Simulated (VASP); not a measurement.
# K2Se: band edges, masses and strain, part 2 of 2

Aim: the gap of K2Se, the masses at its band edges and their response to strain. The start is a cell from a database of measured crystal structures.

VASP 6.6.1, plane waves and PAW; the level of theory is named at each step.

So far, least gap on mesh and path (eV): step 3 (bands on a dense mesh, LDA) 1.90; step 5 (bands with spin-orbit coupling, LDA, spin-orbit coupling) 1.81; step 8 (bands on the mesh of the strain series, LDA) 1.90.

### 9. Strained cell, atoms relaxed, strain hydrostatic -0.5 %

Strain can move atoms inside the cell where symmetry leaves them free, so a relaxation comes before the gap is read.

The input, INCAR:

```
SYSTEM = K2Se
PREC = Accurate
ENCUT = 400
EDIFF = 1E-06
NELM = 100
ISMEAR = 0
SIGMA = 0.02
LREAL = .FALSE.
ALGO = Normal
GGA = CA
NBANDS = 18
LORBIT = 11
LWAVE = .FALSE.
LCHARG = .FALSE.
KPAR = 4
IBRION = 2
NSW = 30
ISIF = 2
EDIFFG = -0.003
```

The input, POSCAR:

```
K2Se
1.0
    0.0000000000      3.8188100000      3.8188100000
    3.8188100000      0.0000000000      3.8188100000
    3.8188100000      3.8188100000      0.0000000000
K Se
2 1
Direct
    0.2500000000      0.2500000000      0.2500000000
    0.7500000000      0.7500000000      0.7500000000
    0.0000000000      0.0000000000      0.0000000000
```

The input, KPOINTS:

```
Automatic mesh
0
Gamma
6 6 6
0 0 0
```

PAW data sets: K_sv and Se (LDA family, release 64).

Command:

```console
$ mpirun -np 4 vasp_std
```

It took 8 s on 4 MPI ranks of AMD EPYC 7R43, shared host; peak memory 0.6 GiB.

The forces vanish from the start, and no atom moves.

This step gave:

| Item | Value |
| --- | --- |
| SCF cycles | 14 |
| bands | 18 |
| free energy (TOTEN) | -9.875 eV |
| Fermi energy | -0.6844 eV |
| pressure | -1.219 GPa |
| gap on the k-mesh | 1.934 eV |
| least direct gap on the k-mesh | 2.088 eV |

### 10. Bands of the strained cell, strain hydrostatic -0.5 %

The gap is read at the strained, relaxed geometry.

INCAR, as its differences from that of step 9:

```diff
@@ -10,3 +10,3 @@
 GGA = CA
-NBANDS = 18
+NBANDS = 25
 LORBIT = 11
@@ -15,5 +15,2 @@
 KPAR = 4
-IBRION = 2
-NSW = 30
 ISIF = 2
-EDIFFG = -0.003
```

POSCAR is that of step 9.

KPOINTS is that of step 9.

The input, KPOINTS_OPT:

```
Line mode
16
Line-mode
Reciprocal
  0.00000000   0.00000000   0.00000000 GAMMA
  0.50000000   0.00000000   0.50000000 X

  0.50000000   0.00000000   0.50000000 X
  0.50000000   0.25000000   0.75000000 W

  0.50000000   0.25000000   0.75000000 W
  0.37500000   0.37500000   0.75000000 K

  0.37500000   0.37500000   0.75000000 K
  0.00000000   0.00000000   0.00000000 GAMMA

  0.00000000   0.00000000   0.00000000 GAMMA
  0.50000000   0.50000000   0.50000000 L

  0.50000000   0.50000000   0.50000000 L
  0.62500000   0.25000000   0.62500000 U

  0.62500000   0.25000000   0.62500000 U
  0.50000000   0.25000000   0.75000000 W

  0.50000000   0.25000000   0.75000000 W
  0.50000000   0.50000000   0.50000000 L

  0.50000000   0.50000000   0.50000000 L
  0.37500000   0.37500000   0.75000000 K

  0.62500000   0.25000000   0.62500000 U
  0.50000000   0.00000000   0.50000000 X
```

Command:

```console
$ mpirun -np 4 vasp_std
```

Wall time 57 s (4 MPI ranks); peak memory 0.7 GiB; 3.8 min of CPU time.

This step gave:

* bands: 25
* Fermi energy: -0.6815 eV
* pressure: -1.216 GPa
* least gap on mesh and path: 1.934 eV
* least direct gap on mesh and path: 2.088 eV

Electronic bands along the path, in eV, zero at the valence-band top; v1 is the highest filled band, c1 the lowest empty one:

```tsv
point	v3	v2	v1	c1	c2	c3	c4
Γ	-0.15	-0.15	-0.15	1.93	5.15	5.15	7.21
0.53 of the way	-0.66	-0.07	-0.07	3.41	4.61	5.63	5.75
X	-0.82	0.00	0.00	3.19	4.76	6.21	6.41
0.47 of the way	-0.73	-0.12	-0.01	3.29	4.91	6.00	6.42
W	-0.43	-0.43	-0.02	3.43	5.37	5.37	6.18
0.47 of the way	-0.56	-0.30	-0.02	3.43	5.11	5.68	6.21
K	-0.61	-0.25	-0.01	3.44	4.98	5.99	6.24
0.47 of the way	-0.57	-0.16	-0.07	3.56	4.93	5.21	6.24
Γ	-0.15	-0.15	-0.15	1.93	5.15	5.15	7.21
0.47 of the way	-0.51	-0.10	-0.10	2.94	5.20	5.20	6.16
L	-0.71	-0.04	-0.04	4.34	4.54	5.38	5.38
0.47 of the way	-0.62	-0.19	-0.03	3.99	4.73	5.59	5.63
U	-0.61	-0.25	-0.01	3.44	4.98	5.99	6.24
0.53 of the way	-0.56	-0.30	-0.02	3.43	5.11	5.68	6.21
W	-0.43	-0.43	-0.02	3.43	5.37	5.37	6.18
0.47 of the way	-0.57	-0.27	-0.02	3.79	4.95	5.57	5.75
L	-0.71	-0.04	-0.04	4.34	4.54	5.38	5.38
0.47 of the way	-0.62	-0.19	-0.03	3.99	4.73	5.59	5.63
K	-0.61	-0.25	-0.01	3.44	4.98	5.99	6.24
jump to U	-0.61	-0.25	-0.01	3.44	4.98	5.99	6.24
0.53 of the way	-0.77	-0.06	0.00	3.24	4.83	6.24	6.26
X	-0.82	0.00	0.00	3.19	4.76	6.21	6.41
```

Of the projections kept (K, Se), the largest for each band there; the rest of the weight can lie on other orbitals:

```tsv
point	v3	v2	v1	c1	c2	c3	c4
Γ	Se 0.93	Se 0.93	Se 0.93	K 0.51	K 0.94	K 0.94	K 0.71
X	Se 0.90	Se 0.92	Se 0.92	K 0.91	K 0.91	K 1.00	Se 0.65
W	Se 0.90	Se 0.90	Se 0.91	K 0.80	K 0.70	K 0.70	K 0.87
K	Se 0.90	Se 0.90	Se 0.92	K 0.79	K 0.76	K 0.51	K 0.90
Γ	Se 0.93	Se 0.93	Se 0.93	K 0.51	K 0.94	K 0.94	K 0.71
L	Se 0.88	Se 0.93	Se 0.93	K 0.68	Se 0.61	K 0.91	K 0.91
```

Between step 8 and this run (strain hydrostatic -0.5 %) the value for the least gap on mesh and path moves from 1.90 eV to 1.93 eV.

### 11. Strained cell, atoms relaxed, strain hydrostatic 0.5 %

INCAR, as its differences from that of step 10:

```diff
@@ -10,3 +10,3 @@
 GGA = CA
-NBANDS = 25
+NBANDS = 18
 LORBIT = 11
@@ -15,2 +15,5 @@
 KPAR = 4
+IBRION = 2
+NSW = 30
 ISIF = 2
+EDIFFG = -0.003
```

The input, POSCAR:

```
K2Se
1.0
    0.0000000000      3.8571900000      3.8571900000
    3.8571900000      0.0000000000      3.8571900000
    3.8571900000      3.8571900000      0.0000000000
K Se
2 1
Direct
    0.2500000000      0.2500000000      0.2500000000
    0.7500000000      0.7500000000      0.7500000000
    0.0000000000      0.0000000000      0.0000000000
```

KPOINTS is that of step 10.

Command:

```console
$ mpirun -np 4 vasp_std
```

It took 8.2 s on 4 MPI ranks; peak memory 0.58 GiB.

The forces vanish from the start, and no atom moves.

### 12. Bands of the strained cell, strain hydrostatic 0.5 %

INCAR, as its differences from that of step 11:

```diff
@@ -10,3 +10,3 @@
 GGA = CA
-NBANDS = 18
+NBANDS = 25
 LORBIT = 11
@@ -15,5 +15,2 @@
 KPAR = 4
-IBRION = 2
-NSW = 30
 ISIF = 2
-EDIFFG = -0.003
```

POSCAR is that of step 11.

KPOINTS is that of step 11.

KPOINTS_OPT is that of step 10.

Command:

```console
$ mpirun -np 4 vasp_std
```

Run time: 59 s. Hardware: 4 MPI ranks; peak memory 0.7 GiB.

The run ends at a pressure of -1.64 GPa.

### 13. Strained cell, atoms relaxed, strain along x -0.5 %

INCAR, as its differences from that of step 12:

```diff
@@ -10,3 +10,3 @@
 GGA = CA
-NBANDS = 25
+NBANDS = 18
 LORBIT = 11
@@ -15,2 +15,5 @@
 KPAR = 4
+IBRION = 2
+NSW = 30
 ISIF = 2
+EDIFFG = -0.003
```

The input, POSCAR:

```
K2Se
1.0
    0.0000000000      3.8380000000      3.8380000000
    3.8188100000      0.0000000000      3.8380000000
    3.8188100000      3.8380000000      0.0000000000
K Se
2 1
Direct
    0.2500000000      0.2500000000      0.2500000000
    0.7500000000      0.7500000000      0.7500000000
    0.0000000000      0.0000000000      0.0000000000
```

KPOINTS is that of step 12.

Command:

```console
$ mpirun -np 4 vasp_std
```

Run time: 16 s. Hardware: 4 MPI ranks; peak memory 0.66 GiB.

The run keeps the 16 symmetry operations of its start, so it cannot find a distortion of lower symmetry.

The forces vanish from the start, and no atom moves.

### 14. Bands of the strained cell, strain along x -0.5 %

INCAR, as its differences from that of step 13:

```diff
@@ -10,3 +10,3 @@
 GGA = CA
-NBANDS = 18
+NBANDS = 25
 LORBIT = 11
@@ -15,5 +15,2 @@
 KPAR = 4
-IBRION = 2
-NSW = 30
 ISIF = 2
-EDIFFG = -0.003
```

POSCAR is that of step 13.

KPOINTS is that of step 13.

The input, KPOINTS_OPT:

```
Line mode
16
Line-mode
Reciprocal
  0.00000000   0.00000000   0.00000000 GAMMA
  0.50000000   0.00000000   0.50000000 X

  0.50000000   0.00000000   0.50000000 X
  0.75251888   0.25251888   0.50000000 Y

  0.75251888   0.25251888   0.50000000 Y
  0.75251888   0.37625944   0.37625944 S

  0.75251888   0.37625944   0.37625944 S
  0.00000000   0.00000000   0.00000000 GAMMA

  0.00000000   0.00000000   0.00000000 GAMMA
  0.00000000  -0.50000000  -0.50000000 Z

  0.00000000  -0.50000000  -0.50000000 Z
  0.24748112  -0.37625944  -0.37625944 S1

  0.24748112  -0.37625944  -0.37625944 S1
  0.50000000   0.00000000   0.00000000 N

  0.50000000   0.00000000   0.00000000 N
  0.50000000  -0.25000000   0.25000000 P

  0.50000000  -0.25000000   0.25000000 P
  0.24748112  -0.50000000  -0.25251888 Y1

  0.24748112  -0.50000000  -0.25251888 Y1
  0.00000000  -0.50000000  -0.50000000 Z

  0.50000000   0.00000000   0.50000000 X
  0.50000000  -0.25000000   0.25000000 P
```

Command:

```console
$ mpirun -np 4 vasp_std
```

Run time: 75 s. Hardware: 4 MPI ranks; peak memory 0.83 GiB.

Electronic bands along the path, in eV, zero at the valence-band top; v1 is the highest filled band, c1 the lowest empty one:

```tsv
point	v3	v2	v1	c1	c2	c3	c4
Γ	-0.15	-0.15	-0.15	1.91	5.14	5.15	7.15
0.47 of the way	-0.59	-0.08	-0.08	3.18	4.63	5.52	5.99
X	-0.82	0.00	0.00	3.18	4.75	6.20	6.34
0.47 of the way	-0.72	-0.12	-0.01	3.28	4.90	5.94	6.40
Y	-0.43	-0.43	-0.03	3.42	5.31	5.37	6.14
0.47 of the way	-0.55	-0.30	-0.02	3.43	5.07	5.67	6.18
S	-0.61	-0.25	-0.01	3.43	4.93	5.98	6.22
0.47 of the way	-0.57	-0.16	-0.07	3.53	4.90	5.19	6.21
Γ	-0.15	-0.15	-0.15	1.91	5.14	5.15	7.15
0.47 of the way	-0.59	-0.08	-0.08	3.19	4.66	5.52	5.98
Z	-0.81	-0.01	-0.01	3.19	4.73	6.21	6.38
0.47 of the way	-0.76	-0.07	-0.01	3.24	4.79	6.23	6.24
S1	-0.61	-0.25	-0.01	3.43	4.93	5.98	6.22
0.47 of the way	-0.60	-0.22	-0.03	3.88	4.78	5.62	5.63
N	-0.71	-0.04	-0.04	4.29	4.52	5.35	5.38
0.47 of the way	-0.59	-0.23	-0.02	3.88	4.80	5.56	5.65
P	-0.43	-0.43	-0.02	3.43	5.34	5.34	6.17
0.47 of the way	-0.61	-0.25	-0.01	3.44	4.96	5.93	6.22
Y1	-0.43	-0.43	-0.03	3.42	5.31	5.37	6.14
0.47 of the way	-0.69	-0.15	-0.02	3.31	4.91	5.91	6.45
Z	-0.81	-0.01	-0.01	3.19	4.73	6.21	6.38
jump to X	-0.82	0.00	0.00	3.18	4.75	6.20	6.34
0.53 of the way	-0.69	-0.15	-0.01	3.31	4.93	5.89	6.42
P	-0.43	-0.43	-0.02	3.43	5.34	5.34	6.17
```

Of the projections kept (K, Se), the largest for each band there; the rest of the weight can lie on other orbitals:

```tsv
point	v3	v2	v1	c1	c2	c3	c4
Γ	Se 0.93	Se 0.93	Se 0.93	K 0.51	K 0.94	K 0.94	K 0.71
X	Se 0.90	Se 0.92	Se 0.92	K 0.91	K 0.91	K 0.99	Se 0.65
Y	Se 0.91	Se 0.90	Se 0.91	K 0.80	K 0.70	K 0.70	K 0.87
S	Se 0.90	Se 0.90	Se 0.92	K 0.79	K 0.76	K 0.50	K 0.90
Γ	Se 0.93	Se 0.93	Se 0.93	K 0.51	K 0.94	K 0.94	K 0.71
Z	Se 0.90	Se 0.92	Se 0.92	K 0.91	K 0.91	K 1.00	Se 0.65
```

For the least gap on mesh and path, step 8 gave 1.90 eV; this run, with strain along x -0.5 %, gives 1.91 eV.

### 15. Strained cell, atoms relaxed, strain along x 0.5 %

INCAR, as its differences from that of step 14:

```diff
@@ -10,3 +10,3 @@
 GGA = CA
-NBANDS = 25
+NBANDS = 18
 LORBIT = 11
@@ -15,2 +15,5 @@
 KPAR = 4
+IBRION = 2
+NSW = 30
 ISIF = 2
+EDIFFG = -0.003
```

The input, POSCAR:

```
K2Se
1.0
    0.0000000000      3.8380000000      3.8380000000
    3.8571900000      0.0000000000      3.8380000000
    3.8571900000      3.8380000000      0.0000000000
K Se
2 1
Direct
    0.2500000000      0.2500000000      0.2500000000
    0.7500000000      0.7500000000      0.7500000000
    0.0000000000      0.0000000000      0.0000000000
```

KPOINTS is that of step 14.

Command:

```console
$ mpirun -np 4 vasp_std
```

It took 13 s on 4 MPI ranks; peak memory 0.64 GiB; 48 s of CPU time.

The forces vanish from the start, and no atom moves.

### 16. Bands of the strained cell, strain along x 0.5 %

INCAR, as its differences from that of step 15:

```diff
@@ -10,3 +10,3 @@
 GGA = CA
-NBANDS = 18
+NBANDS = 25
 LORBIT = 11
@@ -15,5 +15,2 @@
 KPAR = 4
-IBRION = 2
-NSW = 30
 ISIF = 2
-EDIFFG = -0.003
```

POSCAR is that of step 15.

KPOINTS is that of step 15.

The input, KPOINTS_OPT:

```
Line mode
16
Line-mode
Reciprocal
  0.00000000   0.00000000   0.00000000 GAMMA
 -0.50000000  -0.50000000   0.00000000 X

 -0.50000000  -0.50000000   0.00000000 X
 -0.74751863  -0.50000000  -0.24751863 Y

 -0.74751863  -0.50000000  -0.24751863 Y
 -0.74751863  -0.37375931  -0.37375931 S

 -0.74751863  -0.37375931  -0.37375931 S
  0.00000000   0.00000000   0.00000000 GAMMA

  0.00000000   0.00000000   0.00000000 GAMMA
  0.00000000   0.50000000   0.50000000 Z

  0.00000000   0.50000000   0.50000000 Z
 -0.25248137   0.37375931   0.37375931 S1

 -0.25248137   0.37375931   0.37375931 S1
 -0.50000000   0.00000000   0.00000000 N

 -0.50000000   0.00000000   0.00000000 N
 -0.50000000  -0.25000000   0.25000000 P

 -0.50000000  -0.25000000   0.25000000 P
 -0.25248137   0.24751863   0.50000000 Y1

 -0.25248137   0.24751863   0.50000000 Y1
  0.00000000   0.50000000   0.50000000 Z

 -0.50000000  -0.50000000   0.00000000 X
 -0.50000000  -0.25000000   0.25000000 P
```

Command:

```console
$ mpirun -np 4 vasp_std
```

Elapsed: 69 s, on 4 MPI ranks; peak memory 0.8 GiB; 4.5 min of CPU time.

The run ends at a pressure of -1.50 GPa.

### 17. Deformation of the gap

This step: gap under strain, LDA; plane waves and PAW (VASP 6.6.1).

The slopes are differences of the gaps above.

No new run; the numbers come from the runs before.

Linear strain along the axis, or along all three; slopes differ where strain splits an edge or moves it to another point. Gap under strain:

```tsv
strain	gap at -0.5 % (eV)	gap unstrained (eV)	gap at +0.5 % (eV)	slope under compression (eV per unit strain)	slope under tension (eV per unit strain)
hydrostatic	1.934	1.904	1.875	-5.98	-5.9
along x	1.91	1.904	1.89	-1.18	-2.94
```

### 18. Orbitals for bands with HSE06

This step: PBE; plane waves and PAW (K_sv, Se) (VASP 6.6.1).

The hybrid starts from PBE orbitals, which saves many expensive cycles.

The input, INCAR:

```
SYSTEM = K2Se
PREC = Accurate
ENCUT = 400
EDIFF = 1E-05
NELM = 100
ISMEAR = 0
SIGMA = 0.02
LREAL = .FALSE.
ALGO = Normal
GGA = PE
NBANDS = 18
LORBIT = 11
LWAVE = .TRUE.
LCHARG = .FALSE.
KPAR = 4
```

The input, POSCAR:

```
K2Se
1.0
    0.0000000000      3.8380000000      3.8380000000
    3.8380000000      0.0000000000      3.8380000000
    3.8380000000      3.8380000000      0.0000000000
K Se
2 1
Direct
    0.2500000000      0.2500000000      0.2500000000
    0.7500000000      0.7500000000      0.7500000000
    0.0000000000      0.0000000000      0.0000000000
```

The input, KPOINTS:

```
Automatic mesh
0
Gamma
4 4 4
0 0 0
```

Command:

```console
$ mpirun -np 4 vasp_std
```

Elapsed: 6.2 s, on 4 MPI ranks; peak memory 0.66 GiB; 22 s of CPU time.

The PAW data sets were made with LDA, a small mismatch for this functional.

A gap read on the k-mesh alone can miss the band edges.

Numbers from this step:

* SCF cycles: 14
* bands: 18
* irreducible k-points: 8
* symmetry operations: 48
* free energy (TOTEN): -8.875 eV
* Fermi energy: -0.4572 eV
* pressure: 0.4921 GPa
* valence top at k: 0.5, 0.5, 0
* gap on the k-mesh: 2.150 eV
* least direct gap on the k-mesh: 2.283 eV

At this level the gap is 2.15 eV on the k-mesh of the self-consistent run, which can miss the band edges.

### 19. Bands with HSE06

This step: HSE06; plane waves and PAW (K_sv, Se) (VASP 6.6.1).

A quarter of screened exact exchange corrects much of the semilocal gap error; its cost forces a coarser mesh.

The input, INCAR:

```
SYSTEM = K2Se
PREC = Accurate
ENCUT = 400
EDIFF = 1E-06
NELM = 100
ISMEAR = 0
SIGMA = 0.02
LREAL = .FALSE.
ALGO = Normal
LHFCALC = .TRUE.
AEXX = 0.25
GGA = PE
HFSCREEN = 0.2
LASPH = .TRUE.
NBANDS = 18
PRECFOCK = Fast
LORBIT = 11
LWAVE = .FALSE.
LCHARG = .FALSE.
KPAR = 4
ISIF = 2
```

POSCAR is that of step 18.

KPOINTS is that of step 18.

The input, KPOINTS_OPT:

```
Line mode
8
Line-mode
Reciprocal
  0.00000000   0.00000000   0.00000000 GAMMA
  0.50000000   0.00000000   0.50000000 X

  0.50000000   0.00000000   0.50000000 X
  0.50000000   0.25000000   0.75000000 W

  0.50000000   0.25000000   0.75000000 W
  0.37500000   0.37500000   0.75000000 K

  0.37500000   0.37500000   0.75000000 K
  0.00000000   0.00000000   0.00000000 GAMMA

  0.00000000   0.00000000   0.00000000 GAMMA
  0.50000000   0.50000000   0.50000000 L

  0.50000000   0.50000000   0.50000000 L
  0.62500000   0.25000000   0.62500000 U

  0.62500000   0.25000000   0.62500000 U
  0.50000000   0.25000000   0.75000000 W

  0.50000000   0.25000000   0.75000000 W
  0.50000000   0.50000000   0.50000000 L

  0.50000000   0.50000000   0.50000000 L
  0.37500000   0.37500000   0.75000000 K

  0.62500000   0.25000000   0.62500000 U
  0.50000000   0.00000000   0.50000000 X
```

The run starts from files that an earlier step left in the folder.

Command:

```console
$ mpirun -np 4 vasp_std
```

The job ended after 15 min (4 MPI ranks; peak memory 1.2 GiB; 62 min of CPU time).

The k-mesh is coarse for exact exchange; levels may shift by about 0.1 eV on a finer one.

This step gave:

```
SCF cycles                        : 12
free energy (TOTEN)               : -10.30 eV
Fermi energy                      : -1.057 eV
pressure                          : 0.1920 GPa
least gap on mesh and path        : 3.029 eV
least direct gap on mesh and path : 3.145 eV
valence top at k                  : 0.5893, 0.1786, 0.5893
```

The electronic bands at the labelled points (eV, zero at the valence-band top; v1 is the highest filled band, c1 the lowest empty one):

```tsv
point	v3	v2	v1	c1	c2	c3	c4
Γ	-0.12	-0.12	-0.12	3.03	6.50	6.50	8.55
0.43 of the way	-0.48	-0.07	-0.07	4.12	5.95	6.86	7.45
X	-0.78	0.00	0.00	4.25	6.04	7.70	7.73
0.43 of the way	-0.70	-0.09	-0.01	4.34	6.17	7.37	7.86
W	-0.40	-0.40	-0.02	4.52	6.66	6.66	7.36
0.43 of the way	-0.52	-0.29	-0.02	4.52	6.41	6.95	7.42
K	-0.58	-0.23	0.00	4.52	6.24	7.26	7.50
0.57 of the way	-0.46	-0.11	-0.06	4.22	6.37	6.41	7.79
Γ	-0.12	-0.12	-0.12	3.03	6.50	6.50	8.55
0.43 of the way	-0.41	-0.08	-0.08	3.88	6.49	6.49	7.55
L	-0.68	-0.02	-0.02	5.51	5.65	6.61	6.61
0.43 of the way	-0.61	-0.15	-0.01	5.15	5.86	6.80	6.87
U	-0.58	-0.23	0.00	4.52	6.24	7.26	7.50
0.43 of the way	-0.54	-0.27	-0.01	4.52	6.34	7.05	7.45
W	-0.40	-0.40	-0.02	4.52	6.66	6.66	7.36
0.43 of the way	-0.52	-0.27	-0.01	4.83	6.23	6.83	7.04
L	-0.68	-0.02	-0.02	5.51	5.65	6.61	6.61
0.43 of the way	-0.61	-0.15	-0.01	5.15	5.86	6.80	6.87
K	-0.58	-0.23	0.00	4.52	6.24	7.26	7.50
jump to U	-0.58	-0.23	0.00	4.52	6.24	7.26	7.50
0.43 of the way	-0.71	-0.09	0.00	4.34	6.14	7.49	7.75
X	-0.78	0.00	0.00	4.25	6.04	7.69	7.73
```

Of the projections kept (K, Se), the largest for each band there; the rest of the weight can lie on other orbitals:

```tsv
point	v3	v2	v1	c1	c2	c3	c4
Γ	Se 0.95	Se 0.94	Se 0.94	Se 0.52	K 0.92	K 0.92	K 0.71
X	Se 0.93	Se 0.93	Se 0.93	K 0.89	K 0.89	Se 0.65	K 1.00
W	Se 0.92	Se 0.92	Se 0.93	K 0.77	K 0.69	K 0.69	K 0.82
K	Se 0.92	Se 0.92	Se 0.93	K 0.77	K 0.74	K 0.50	K 0.87
Γ	Se 0.95	Se 0.94	Se 0.94	Se 0.52	K 0.92	K 0.92	K 0.71
L	Se 0.91	Se 0.94	Se 0.94	K 0.64	Se 0.62	K 0.89	K 0.89
```

At this level the gap is 3.03 eV.

### 20. Outcome

```json
{"gap, LDA": "1.90 eV", "gap with spin-orbit coupling": "1.81 eV", "gap, HSE06 without spin-orbit coupling": "3.03 eV", "electron masses, over edge bands and x, y, z, with spin-orbit coupling": "0.30 to 0.30 electron masses", "hole masses, over edge bands and x, y, z, with spin-orbit coupling": "2.0 to 8.2 electron masses", "mean electronic dielectric constant": "3.42"}
```

In this Fm-3m structure, which need not be the stable phase, the LDA gap is 1.90 eV and indirect; the smallest direct gap is 2.05 eV. Spin-orbit coupling changes the gap by -0.09 eV. HSE06, on a coarser mesh, gives 3.03 eV, 1.12 eV more. The two step lengths give masses within 1 % of each other, so the edges are near parabolic along x, y and z; other directions were not tested. The strain series leaves spin-orbit coupling out, which changes how the degenerate top splits under uniaxial strain, so those slopes would differ with it. Stretching all axes by 0.5 % moves the gap by -30 meV. Where a small direct gap sets a mass, a semilocal functional that makes the gap too small makes the mass too light; phonons, excitons and temperature are left out.

[Lines on the potential files, build, host, timing and source positions are cut from VASP's logs without a mark.]

[Logs are printed without paths, hosts, clocks, repeated set-up lines and the standing remarks that a program may print on its own settings, such as how far it seeks lower states.]

[Hosts, paths, dates, database ids (printed as entryN), source tags and the programs' standing remarks are cut or masked in the printed files.]

[In band tables of VASP the shares of atoms and orbitals are scaled to a sum of 1 inside the atoms' spheres.]
